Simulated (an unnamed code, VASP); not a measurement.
# TiAu: VASP beside the unnamed code, part 2 of 2

Aim: how closely do two programs agree when they are given the same cell, functional and k mesh? The two relaxations start from unlike cells of this crystal (the structure described is the unnamed code's start), so only their ends are compared.

VASP 6.6.1 and the unnamed code.

So far: The structure; VASP: relaxation of cell and atoms, BLYP with D3(BJ).

### 3. The unnamed code: relaxation of cell and atoms, BLYP with D3(BJ)

Level of this step: the unnamed code beside VASP: Kohn-Sham DFT, plane waves, BLYP with D3(BJ) (unnamed code).

The unnamed code runs on its default PAW (the set named soft_2) files.

Its own start cell and the same functional (in two slightly different forms), mesh and smearing now go to the unnamed code, which takes its cutoff from its data sets.

Input file input.yaml:

```yaml
crystal:
  lattice:
    - [4.61507137, 0.0, 0.0]
    - [0.0, 2.9551944, 0.0]
    - [0.0, 0.0, 4.947513]
  atoms:
    - { symbol: Ti, position: [0.25, 0.0, 0.82019051] }
    - { symbol: Ti, position: [0.75, 0.0, 0.17980949] }
    - { symbol: Au, position: [0.25, 0.5, 0.32411048] }
    - { symbol: Au, position: [0.75, 0.5, 0.67588952] }
kpoints:
  mp_grid: { grid: [8, 12, 8] }
hamiltonian:
  xc: blyp
  dispersion: d3bj
scf:
  occupations: { method: gaussian, width: 0.1 }
output:
  forces: true
  stress: true
  eigenvalues: true
relax:
  adjacent_minimum: "off"
  f_tol: 0.005
  max_steps: 60
  cell: { stress_tol: 0.03 }
```

Run with:

```
> dft run input.yaml --threads 4 --pin off --max-ram 16384MiB --backend cpu --events-out ev --progress --plain --runs-dir out
```

Numbers of over 12 decimals in the logs are rounded to 6 here.

The log of the run:

```text
Engine: dft, aarch64-unknown-linux-gnu
Pseudopotentials: kind: paw
Pseudopotential: Ti, paw, valence charge 12, recommended cutoff 420 eV (normal), Ti.paw
Pseudopotential: Au, paw, valence charge 19, recommended cutoff 420 eV (normal), Au.paw
Functional definition: BLYP
  parameter beta = 0.0042
  parameter a = 0.04918
  parameter b = 0.132
  parameter c = 0.2533
  parameter d = 0.349
  exchange = b88_x(beta = beta)
  correlation = lyp_c(a = a, b = b, c = c, d = d)
Crystal: 4 atoms, lattice volume = 67.476 Å³
Basis set: ecut = 420 eV, 1311 PW (Γ), exchange–correlation on 64×40×72 points (8 copies of the dense FFT grid, shifted against one another)
Bands: 38, of which v1, the nominal top of the filled ones, is band 31 counted from 1 (30 counted from 0)
Symmetry: 8 space group operations
Space group: Pmma (ITA 51), of the structure as read, at distance tolerance 4.1e-5 Å
k-points: 175 of 768
Non-local potential: Ti, projectors of the file, l = 0: 3, l = 1: 2, l = 2: 3, l = 3: 1
Non-local potential: Au, projectors of the file, l = 0: 3, l = 1: 2, l = 2: 2, l = 3: 1
PAW form: soft (Blöchl's): semilocal exchange-correlation on the pseudo side does not see the compensation charge
PAW frozen core: Ti, regenerated for the run's functional, and the local potential with it (the file was generated under x = pbe(κ = 0.804, μ = 0.219515), c = pbe(β = 0.066725))
PAW frozen core: Au, regenerated for the run's functional, and the local potential with it (the file was generated under x = pbe(κ = 0.804, μ = 0.219515), c = pbe(β = 0.066725))
PAW one-centre angular grid: Ti, 590 points (default); XC on 64 Gauss nodes
PAW one-centre angular grid: Au, 590 points (default); XC on 64 Gauss nodes
Initial density: superposition of atomic densities (neutral atoms: chi_scale 0, normalization atom), corrected by the library's trained network
Initial wavefunctions: pseudopotential atomic-orbital guess
Functional: x = b88, c = lyp
SCF iter   1: F=—  HF=-31371.244308 eV  |F-HF|=—  |Δ(HF+E_count)|=         —  Δρ=1.51e-2  dr2=1.82e-1  ethr=1.77e-3  ⟨swp⟩=3.6  Hψ=20141  notcnv=0
preconditioner: auto → Kerker (q_TF=auto, 2.690 Å⁻¹)  [metal: Δε(μ)=0.001 eV  Ē_g=5.419 eV  σ=0.100 eV  W_gap=0.00  n_scr=20 (ndim 8)  ℏωp=24.8 eV  f_vac=0.000  D(μ)=7.70/eV (n_scr^D=100)]
SCF iter   2: F=—  HF=-31371.217903 eV  |F-HF|=—  |Δ(HF+E_count)|=   2.64e-2  Δρ=7.07e-3  dr2=3.91e-2  ethr=2.93e-4  ⟨swp⟩=2.0  Hψ=9141  notcnv=0  defer=234
SCF iter   3: F=—  HF=-31371.212697 eV  |F-HF|=—  |Δ(HF+E_count)|=   5.21e-3  Δρ=1.75e-3  dr2=2.02e-3  ethr=6.30e-5  ⟨swp⟩=2.0  Hψ=8244  notcnv=0  defer=234
SCF iter   4: F=—  HF=-31371.213081 eV  |F-HF|=—  |Δ(HF+E_count)|=   3.84e-4  Δρ=4.28e-4  dr2=1.70e-4  ethr=3.26e-6  ⟨swp⟩=2.2  Hψ=9543  notcnv=0  defer=234
SCF iter   5: F=—  HF=-31371.213098 eV  |F-HF|=—  |Δ(HF+E_count)|=   1.72e-5  Δρ=1.63e-4  dr2=1.42e-5  ethr=2.74e-7  ⟨swp⟩=2.1  Hψ=8836  notcnv=0  defer=234
SCF iter   6: F=—  HF=-31371.213161 eV  |F-HF|=—  |Δ(HF+E_count)|=   6.28e-5  Δρ=4.69e-5  dr2=1.23e-6  ethr=2.30e-8  ⟨swp⟩=2.2  Hψ=9745  notcnv=0  defer=234
SCF iter   7: F=—  HF=-31371.213161 eV  |F-HF|=—  |Δ(HF+E_count)|=   2.19e-7  Δρ=1.15e-5  dr2=1.19e-7  ethr=1.98e-9  ⟨swp⟩=2.0  Hψ=9125  notcnv=0  defer=234
SCF iter   8: F=-31371.213161 eV  HF=-31371.213161 eV  |F-HF|=1.67e-9  |Δ(HF+E_count)|=   1.09e-8  Δρ=3.27e-6  dr2=6.78e-9  ethr=1.61e-10  ⟨swp⟩=8.1  Hψ=23313  notcnv=0
SCF 1 converged in 8 iterations: F = -31371.213161 eV  dr2 = 6.78e-9
  greatest PAW one-centre occupation: 1.001 electrons in one spin orbital (limit 2), on the Au atom at site 3 (counted from 0), in its partial waves of l = 0
relax step   1: F+E_penalty+E_count = -31371.21316104 eV  Δ(F+E_penalty+E_count) = +0.000e0 eV  max|allowed force component| = 3.554e-1 eV/Å  Δτ_max = 0.0000 Å  P = -7.226 GPa  Ω = 67.476 Å³  (8 SCF iters, dr2 threshold 1.00e-7 eV, accepted)
[...]
relax step   7: F+E_penalty+E_count = -31371.32210240 eV  Δ(F+E_penalty+E_count) = -2.235e-4 eV  max|allowed force component| = 1.961e-4 eV/Å  Δτ_max = 0.0047 Å  P = -0.007 GPa  Ω = 64.125 Å³  energy of the carried Pulay correction = +1.125e-3 eV  (7 SCF iters, dr2 threshold 1.35e-8 eV, accepted)
[...]
relax step   8: F+E_penalty+E_count = -31371.32211293 eV  Δ(F+E_penalty+E_count) = -1.053e-5 eV  max|allowed force component| = 9.857e-4 eV/Å  Δτ_max = 0.0008 Å  P = -0.011 GPa  Ω = 64.120 Å³  energy of the carried Pulay correction = +1.127e-3 eV  (6 SCF iters, dr2 threshold 9.52e-9 eV, accepted)
[...]
relax step   9: F+E_penalty+E_count = -31371.32108852 eV  Δ(F+E_penalty+E_count) = +1.024e-3 eV  max|allowed force component| = 9.567e-4 eV/Å  Δτ_max = 0.0000 Å  P = -0.010 GPa  Ω = 64.120 Å³  stress off target by 2.14e-2 GPa  SCF on the basis re-selected at this cell (its energy is not comparable with the rows above)  (6 SCF iters)
basis re-selected at this cell: Δ(F+E_penalty+E_count) = +1.024e-3 eV, ΔP = +0.000 GPa vs the last step (what re-selecting the basis moved, of the pressure what is left beyond the Pulay correction that the steps carried, after the strain that the cell walked since its last selection, with what the two solves' SCF thresholds leave and, on support functions, any second-order correction that the steps lacked; it is no m [...]
SCF converged after 6 iterations
Free energy (F): -31371.321089 eV
Harris-Foulkes:  -31371.321089 eV  (|F-HF|=3.64e-12)
Internal energy: -31371.286797 eV  (E = F + TS)
E sigma→0 (E₀):  -31371.303943 eV
Entropy (-TS):   -0.034291 eV (-8.573 meV/atom)
Fermi energy:    19.361935 eV
--- Per-component energies (eV) ---
  E_band       = -680.084637
  E_kinetic    = 1761.445045
  E_local      = -5099.110713  (includes V_loc(G=0)·N_el)
  E_nonlocal   = 153.337052
  E_hartree    = 2172.733370
  E_xc         = -645.751400
  E_vxc        = -787.198802  (∫ρ·V_xc dr)
  E_paw        = -21582.057351  (= ΣΔE_a)
  E_vpaw       = -1054.026857  (= ΣTr[D̂ρ^β])
  E_aug_tail   = 0.002895  (compensation charges beyond the density's cutoff)
  E_ewald      = -8125.868746
  E_disp       = -6.335402  (pairwise vdW)
  E_core_change = 0.318452  (= ΣΔE_core)
  E_smearing   = -0.034291  (= −TS)
  E_closure    = 0.000000  (closes the sum)
  Σ components = -31371.321089   (vs F -31371.321089, Δ=0.00e0)
--- Forces (eV/Å), atoms counted from 1 ---
  atom   1  Ti     0.00000000     0.00000000    -0.00033686
  atom   2  Ti     0.00000000     0.00000000     0.00033686
  atom   3  Au     0.00000000     0.00000000    -0.00095674
  atom   4  Au     0.00000000     0.00000000     0.00095674
  max |Σ_I F_I| component: 0.00e0 eV/Å
--- Stress (GPa, compression-positive) ---
       -0.021359       0.000000       0.000000
        0.000000      -0.013655       0.000000
        0.000000       0.000000       0.004542
  P = ⅓ Tr σ = -0.0102 GPa (-0.102 kbar)
--- Band table (eV; the first three rows and the last of 175) ---
  k-point 0: bands = [... 27 lower, 16.0867, 18.0060, 18.8883, 18.9167, 19.1129, 19.4611, 20.9416, 21.5732, ... 3 higher]
  k-point 1: bands = [... 27 lower, 15.8609, 17.9706, 18.8243, 18.8769, 19.0821, 19.4172, 21.2270, 21.5338, ... 3 higher]
  k-point 2: bands = [... 27 lower, 15.3592, 17.9090, 18.7239, 18.7906, 19.0020, 19.3267, 20.8485, 21.3577, ... 3 higher]
  k-point 174: bands = [... 27 lower, 18.2837, 19.5130, 19.5130, 19.6109, 19.6109, 20.2089, 20.2089, 21.4490, ... 3 higher]
--- Relaxed structure (8 steps of the walk, 7 accepted, 1 SCFs on fresh bases) ---
  F+E_penalty+E_count = -31371.32108852 eV   max|allowed force component| = 9.567e-4 eV/Å   (the final SCF, on the basis selected at the relaxed cell)
  cell:  # Å, volume = 64.1196 Å³
    - [4.634103, 0.0, 0.0]
    - [0.0, 2.816555, 0.0]
    - [0.0, 0.0, 4.912548]
  atoms:
    - { symbol: Ti, position: [0.25, 0.0, 0.816152] }
    - { symbol: Ti, position: [0.75, 0.0, 0.183848] }
    - { symbol: Au, position: [0.25, 0.5, 0.316953] }
    - { symbol: Au, position: [0.75, 0.5, 0.683047] }
```

Run time: 55 s. Hardware: 4 threads of Arm Neoverse V1, shared host; peak memory 0.64 GiB.

Reading the cycles: dr2 is the Hartree energy of the density residual (eV), the measure of convergence; HF is the Harris–Foulkes estimate of the energy, which meets the free energy F at convergence.

### 4. Differences

Known differences besides the potentials themselves: the data sets hold 62 valence electrons in the unnamed code (on its default PAW (the set named soft_2) files) and 46 in VASP; the cutoff is 420 eV in the unnamed code and 500 eV in VASP; the unnamed code makes its cores anew for this functional, VASP keeps those of its PBE data sets; VASP's log shows a relativistic correction to its local exchange, the unnamed code's none; the unnamed code adds a Pulay correction to the stress that steers its cell, VASP none. Total energies have different zeros and are not compared.

The two programs side by side:

```
                                         quantity  unnamed  VASP  difference
                                      volume (Å³)   64.12  64.32     -0.31 %
edge a after relaxation, in the typed setting (Å)   4.634  4.637     -0.06 %
edge b after relaxation, in the typed setting (Å)   2.817  2.820     -0.11 %
edge c after relaxation, in the typed setting (Å)   4.912  4.920     -0.14 %
```

### 5. Results

| Item | Value |
| --- | --- |
| difference in volume (relaxation of cell and atoms, BLYP with D3(BJ)) | -0.31 % |

In words: The difference in volume is -0.31 % (relaxation of cell and atoms, BLYP with D3(BJ)), within the 1.2 % picked in this series as the mark of a large difference, as far as the stopping tolerances let one tell. The data sets hold unlike numbers of valence electrons (62 in the unnamed code and 46 in VASP), so part of the differences may come from the potentials. 2 further pairs of this series are not shown here. How closely two codes agree says nothing of how well the functional describes the real material.

[Lines on the potential files, build, host, timing and source positions are cut from VASP's logs without a mark.]

[Logs are printed without paths, hosts, clocks, repeated set-up lines and the standing remarks that a program may print on its own settings, such as how far it seeks lower states.]

[Hosts, paths, dates, database ids (printed as entryN), source tags and the programs' standing remarks are cut or masked in the printed files.]

[VASP runs that did not converge can be left out without a line of their own.]
